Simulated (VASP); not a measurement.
# Mo2C (Pbcn) in VASP: electric field gradients with PBEsol

Aim: the electric field gradients of Mo2C with PBEsol.

Everything below comes from runs of VASP 6.6.1. Logs are shortened: lines on timing, memory, paths and dates and some standing lists are left out, and cuts for length are marked.

**1. The cell of the first run**

The structure is orthorhombic, space group Pbcn (No. 60). The conventional cell has a = 4.735 Å, b = 6.025 Å, c = 5.210 Å, α = 90.00°, β = 90.00°, γ = 90.00°. Mo (site symmetry 1) has 3 C at 2.09 to 2.12 Å and 12 Mo at 2.90 to 3.01 Å within 3.1 Å. Within 2.8 Å of C (site symmetry 2) lie 6 Mo at 2.09 to 2.12 Å.

**2. Electric field gradients, PBEsol**

The input, INCAR:

```
  PREC = Accurate
  ENCUT = 520
  EDIFF = 1E-8
  ISMEAR = -1
  SIGMA = 0.05
  LREAL = F
  LASPH = T
  NELM = 120
  ALGO = Normal
  ISIF = 2
  LWAVE = F
  LCHARG = F
  GGA = PS
  LEFG = T
  NBANDS = 76
  GGA_COMPAT = F
```

The input, KPOINTS:

```
regular mesh
0
Gamma
  3 2 3
```

The input, POSCAR:

```
Mo2C
1.0
    4.7350000000      0.0000000000      0.0000000000
    0.0000000000      6.0250000000      0.0000000000
    0.0000000000      0.0000000000      5.2100000000
Mo C
8 4
Direct
    0.2450000000      0.1250000000      0.0830000000
    0.2550000000      0.3750000000      0.5830000000
    0.7450000000      0.3750000000      0.9170000000
    0.7550000000      0.1250000000      0.4170000000
    0.7550000000      0.8750000000      0.9170000000
    0.7450000000      0.6250000000      0.4170000000
    0.2550000000      0.6250000000      0.0830000000
    0.2450000000      0.8750000000      0.5830000000
    0.0000000000      0.3750000000      0.2500000000
    0.5000000000      0.1250000000      0.7500000000
    0.0000000000      0.6250000000      0.7500000000
    0.5000000000      0.8750000000      0.2500000000
```

Potentials or basis: VASP PAW PBE potentials, release 64 (Mo_sv, C).

Launch:

```bash
> cat potpaw_PBE.64/Mo_sv/POTCAR potpaw_PBE.64/C/POTCAR > POTCAR
> mpirun -np 1 vasp_std > vasp.out
```

OUTCAR:

```text
PREC = Accurate
   ENCUT = 520
   EDIFF = 1E-8
   ISMEAR = -1
   LREAL = F
   LASPH = T
   NELM = 120
   ISIF = 2
   GGA = PS

 ion  position               nearest neighbor table
   1  0.245  0.125  0.083-   9 2.09  10 2.11  12 2.12   5 2.90   4 2.90   3 2.94   3 2.94   5 2.97
                             4 2.98   8 3.01   8 3.01   2 3.01   2 3.01   7 3.01   7 3.01
   2  0.255  0.375  0.583-  10 2.09   9 2.11  11 2.12   6 2.90   3 2.90   4 2.94   4 2.94   6 2.97
                             3 2.98   7 3.01   7 3.01   1 3.01   1 3.01   8 3.01   8 3.01
   3  0.745  0.375  0.917-  10 2.09   9 2.11  11 2.12   7 2.90   2 2.90   1 2.94   1 2.94   7 2.97
                             2 2.98   6 3.01   6 3.01   4 3.01   4 3.01   5 3.01   5 3.01
   4  0.755  0.125  0.417-   9 2.09  10 2.11  12 2.12   8 2.90   1 2.90   2 2.94   2 2.94   8 2.97
                             1 2.98   5 3.01   5 3.01   3 3.01   3 3.01   6 3.01   6 3.01
   5  0.755  0.875  0.917-  11 2.09  12 2.11  10 2.12   1 2.90   8 2.90   7 2.94   7 2.94   1 2.97
                             8 2.98   4 3.01   4 3.01   6 3.01   6 3.01   3 3.01   3 3.01
   6  0.745  0.625  0.417-  12 2.09  11 2.11   9 2.12   2 2.90   7 2.90   8 2.94   8 2.94   2 2.97
                             7 2.98   3 3.01   3 3.01   5 3.01   5 3.01   4 3.01   4 3.01
   7  0.255  0.625  0.083-  12 2.09  11 2.11   9 2.12   3 2.90   6 2.90   5 2.94   5 2.94   3 2.97
                             6 2.98   2 3.01   2 3.01   8 3.01   8 3.01   1 3.01   1 3.01
   8  0.245  0.875  0.583-  11 2.09  12 2.11  10 2.12   4 2.90   5 2.90   6 2.94   6 2.94   4 2.97
                             5 2.98   1 3.01   1 3.01   7 3.01   7 3.01   2 3.01   2 3.01
   9  0.000  0.375  0.250-   1 2.09   4 2.09   3 2.11   2 2.11   6 2.12   7 2.12
  10  0.500  0.125  0.750-   2 2.09   3 2.09   1 2.11   4 2.11   5 2.12   8 2.12
  11  0.000  0.625  0.750-   5 2.09   8 2.09   7 2.11   6 2.11   2 2.12   3 2.12
  12  0.500  0.875  0.250-   6 2.09   7 2.09   5 2.11   8 2.11   1 2.12   4 2.12

  LATTYP: Found a simple orthorhombic cell.
 ALAT       =     4.7350000000
 B/A-ratio  =     1.1003167899
 C/A-ratio  =     1.2724392819

  Lattice vectors:

 A1 = (  -4.7350000000,   0.0000000000,   0.0000000000)
 A2 = (   0.0000000000,   0.0000000000,   5.2100000000)
 A3 = (   0.0000000000,   6.0250000000,   0.0000000000)

Analysis of symmetry for initial positions (statically):
=====================================================================
 Subroutine PRICEL returns:
 Original cell was already a primitive cell.

 Routine SETGRP: Setting up the symmetry group for a
 simple orthorhombic supercell.

 Subroutine GETGRP returns: Found  8 space group operations
 (whereof  2 operations were pure point group operations)
 out of a pool of  8 trial point group operations.

The static configuration has the point symmetry S_2 .
 The point group associated with its full space group is D_2h.

Analysis of symmetry for dynamics (positions and initial velocities):
=====================================================================
 Subroutine PRICEL returns:
 Original cell was already a primitive cell.

 Routine SETGRP: Setting up the symmetry group for a
 simple orthorhombic supercell.

 Subroutine GETGRP returns: Found  8 space group operations
 (whereof  2 operations were pure point group operations)
 out of a pool of  8 trial point group operations.

The dynamic configuration has the point symmetry S_2 .
 The point group associated with its full space group is D_2h.

 Subroutine INISYM returns: Found  8 space group operations
 (whereof  2 operations are pure point group operations),
 and found     1 'primitive' translations

----------------------------------------------------------------------------------------

                                     Primitive cell

  volume of cell :     148.6328

  direct lattice vectors                    reciprocal lattice vectors
     4.735000000  0.000000000  0.000000000     0.211193242  0.000000000  0.000000000
     0.000000000  6.025000000  0.000000000     0.000000000  0.165975104  0.000000000
     0.000000000  0.000000000  5.210000000     0.000000000  0.000000000  0.191938580

  length of vectors
     4.735000000  6.025000000  5.210000000     0.211193242  0.165975104  0.191938580

  position of ions in fractional coordinates (direct lattice)
     0.245000000  0.125000000  0.083000000
     0.255000000  0.375000000  0.583000000
     0.745000000  0.375000000  0.917000000
     0.755000000  0.125000000  0.417000000
[... 113 lines left out ...]
 NGX is ok and might be reduce to    36
   NGX = 17   NGY = 23   NGZ = 19

 number of electron     128.0000017 magnetization

 Free energy of the ion-electron system (eV)
  ---------------------------------------------------
  ext. energy  EPLUGINS =         0.00000000
  ---------------------------------------------------
  free energy    TOTEN  =      -134.91986144 eV

  energy without entropy =     -134.87203550  energy(sigma->0) =     -134.89594847

 E-fermi :  12.0450     XC(G=0): -13.4670

 val. band max:       11.9465107327   @ k =   0.3333   0.0000   0.0000
 cond. band min:      12.0774350690   @ k =   0.3333   0.0000   0.3333
 fundamental gap:      0.1309243363
 Fermi energy:        12.0449542890

 k-point     1 :       0.0000    0.0000    0.0000
  band No.  band energies     occupation
      1     -49.2789      2.00000
      2     -49.1526      2.00000
      3     -49.1523      2.00000
      4     -49.1513      2.00000
      5     -49.1255      2.00000
      6     -49.1010      2.00000
[... 621 lines left out ...]
     75      14.3767      0.00000
     76      14.4008      0.00000

------------------------ aborting loop because EDIFF is reached ----------------------------------------

  FORCE on cell =-STRESS in cart. coord.  units (eV):
  Direction    XX          YY          ZZ          XY          YZ          ZX
  --------------------------------------------------------------------------------------
  -------------------------------------------------------------------------------------
  Total       -3.4999119     -1.6512554     -6.5477022      0.0000000      0.0000000      0.0000000
  in kB      -37.7270581    -17.7995935    -70.5805019      0.0000000      0.0000000      0.0000000
  external PRESSURE =     -42.0357178 kB  Pullay stress =       0.0000000 kB

 VOLUME and BASIS-vectors are now :
 -----------------------------------------------------------------------------
  energy-cutoff  :      520.00
  volume of cell :      148.63
      direct lattice vectors                 reciprocal lattice vectors
     4.735000000  0.000000000  0.000000000     0.211193242  0.000000000  0.000000000
     0.000000000  6.025000000  0.000000000     0.000000000  0.165975104  0.000000000
     0.000000000  0.000000000  5.210000000     0.000000000  0.000000000  0.191938580

 POSITION                                       TOTAL-FORCE (eV/Angst)
 -----------------------------------------------------------------------------------
      1.16007      0.75313      0.43243         0.179385     -0.340244     -0.178062
      1.20743      2.25938      3.03743        -0.179385      0.340244     -0.178062
      3.52757      2.25938      4.77757         0.179385      0.340244      0.178062
      3.57493      0.75313      2.17257        -0.179385     -0.340244      0.178062
      3.57493      5.27188      4.77757        -0.179385      0.340244      0.178062
      3.52757      3.76562      2.17257         0.179385     -0.340244      0.178062
      1.20743      3.76562      0.43243        -0.179385     -0.340244     -0.178062
      1.16007      5.27188      3.03743         0.179385      0.340244     -0.178062
      0.00000      2.25938      1.30250         0.000000      0.346590      0.000000
      2.36750      0.75313      3.90750         0.000000     -0.346590      0.000000
      0.00000      3.76562      3.90750         0.000000     -0.346590      0.000000
      2.36750      5.27188      1.30250         0.000000      0.346590      0.000000
 -----------------------------------------------------------------------------------
    total drift:                                0.000000     -0.000000     -0.000000

  FREE ENERGIE OF THE ION-ELECTRON SYSTEM (eV)
  ---------------------------------------------------
  free  energy   TOTEN  =      -134.9198614387 eV

  energy  without entropy=     -134.8720355036  energy(sigma->0) =     -134.89594847

 Electric field gradients (V/A^2)
---------------------------------------------------------------------
 ion       V_xx      V_yy      V_zz      V_xy      V_xz      V_yz
---------------------------------------------------------------------
   1     -16.554    -8.392    24.947    55.771    37.454    -8.936
   2     -16.554    -8.392    24.947    55.771   -37.454     8.936
   3     -16.554    -8.392    24.947   -55.771   -37.454    -8.936
   4     -16.554    -8.392    24.947   -55.771    37.454     8.936
   5     -16.554    -8.392    24.947    55.771    37.454    -8.936
   6     -16.554    -8.392    24.947    55.771   -37.454     8.936
   7     -16.554    -8.392    24.947   -55.771   -37.454    -8.936
   8     -16.554    -8.392    24.947   -55.771    37.454     8.936
   9       1.949    -1.662    -0.288     0.000     0.761     0.000
  10       1.949    -1.662    -0.288    -0.000    -0.761     0.000
  11       1.949    -1.662    -0.288    -0.000     0.761    -0.000
  12       1.949    -1.662    -0.288    -0.000    -0.761     0.000
---------------------------------------------------------------------

 Electric field gradients after diagonalization (V/A^2)
 (convention: |V_zz| > |V_xx| > |V_yy|)
----------------------------------------------------------------------
 ion       V_xx      V_yy      V_zz     asymmetry (V_yy - V_xx)/ V_zz
----------------------------------------------------------------------
   1      58.190    21.273   -79.463       0.465
   2      58.190    21.273   -79.463       0.465
   3      58.190    21.273   -79.463       0.465
   4      58.190    21.273   -79.463       0.465
   5      58.190    21.273   -79.463       0.465
   6      58.190    21.273   -79.463       0.465
   7      58.190    21.273   -79.463       0.465
   8      58.190    21.273   -79.463       0.465
   9      -1.662    -0.522     2.184       0.522
  10      -1.662    -0.522     2.184       0.522
  11      -1.662    -0.522     2.184       0.522
  12      -1.662    -0.522     2.184       0.522
----------------------------------------------------------------------

           NMR quadrupolar parameters

 Cq : quadrupolar parameter    Cq=e*Q*V_zz/h
 eta: asymmetry parameters     (V_yy - V_xx)/ V_zz
 Q  : nuclear electric quadrupole moment in mb (millibarn)
----------------------------------------------------------------------
 ion       Cq(MHz)       eta       Q (mb)
----------------------------------------------------------------------
   1      -0.192       0.465       1.000
   2      -0.192       0.465       1.000
   3      -0.192       0.465       1.000
   4      -0.192       0.465       1.000
   5      -0.192       0.465       1.000
   6      -0.192       0.465       1.000
   7      -0.192       0.465       1.000
   8      -0.192       0.465       1.000
   9       0.005       0.522       1.000
  10       0.005       0.522       1.000
  11       0.005       0.522       1.000
  12       0.005       0.522       1.000
----------------------------------------------------------------------
```

Run time: 2.1 min. Hardware: 1 thread of Intel Xeon 8259CL, shared host; peak memory 0.27 GiB.

Results:

```yaml
Free_energy: -134.9199 eV
Pressure: -4.2 GPa
Largest_force: 0.424 eV/Å
Band_gap_on_the_k_mesh: zero (bands 64 and 65 overlap by 0.81 eV)
Largest_electric_field_gradient_by_atom: Mo -79.5; C +2.2 V/Å²
```

Forces in eV/Å, atoms in the order of the input:
```
Mo   0.179 -0.340 -0.178
Mo  -0.179  0.340 -0.178
Mo   0.179  0.340  0.178
Mo  -0.179 -0.340  0.178
Mo  -0.179  0.340  0.178
Mo   0.179 -0.340  0.178
Mo  -0.179 -0.340 -0.178
Mo   0.179  0.340 -0.178
C    0.000  0.347  0.000
C    0.000 -0.347  0.000
C    0.000 -0.347  0.000
C    0.000  0.347  0.000
```

Stress tensor (GPa, compression positive):
```
-3.77  0.00  0.00
 0.00 -1.78  0.00
 0.00  0.00 -7.06
```

Levels at points of the mesh, in eV from the Fermi level:
| k point | band 60 | band 61 | band 62 | band 63 | band 64 | band 65 | band 66 | band 67 | band 68 | band 69 |
| --- | --- | --- | --- | --- | --- | --- | --- | --- | --- | --- |
| (0.00, 0.00, 0.00) | -1.20 | -1.09 | -1.07 | -0.77 | -0.66 | -0.66 | 0.49 | 0.77 | 1.00 | 1.05 |
| (0.00, 0.50, 0.00) | -1.63 | -0.62 | -0.62 | -0.36 | -0.36 | 0.19 | 0.19 | 0.74 | 0.74 | 0.98 |

Electric field gradients, principal values (V/Å²):
| atom | least | middle | greatest (by size) |
| --- | --- | --- | --- |
| 1 Mo | 21.273 | 58.190 | -79.463 |
| 2 Mo | 21.273 | 58.190 | -79.463 |
| 3 Mo | 21.273 | 58.190 | -79.463 |
| 4 Mo | 21.273 | 58.190 | -79.463 |
| 5 Mo | 21.273 | 58.190 | -79.463 |
| 6 Mo | 21.273 | 58.190 | -79.463 |
| 7 Mo | 21.273 | 58.190 | -79.463 |
| 8 Mo | 21.273 | 58.190 | -79.463 |
| 9 C | -0.522 | -1.662 | 2.184 |
| 10 C | -0.522 | -1.662 | 2.184 |
| 11 C | -0.522 | -1.662 | 2.184 |
| 12 C | -0.522 | -1.662 | 2.184 |

Caveat: the k points lie up to 0.52 Å⁻¹ apart, too coarse for converged energies and pressures of a metal; without QUAD_EFG the Cq values of the log hold for a quadrupole moment of 1 mb, not for the nuclei; the PAW data sets were made with another functional, which shifts forces and pressure a little.

The gap in the log of VASP goes by the Fermi energy; the results here count the filled bands.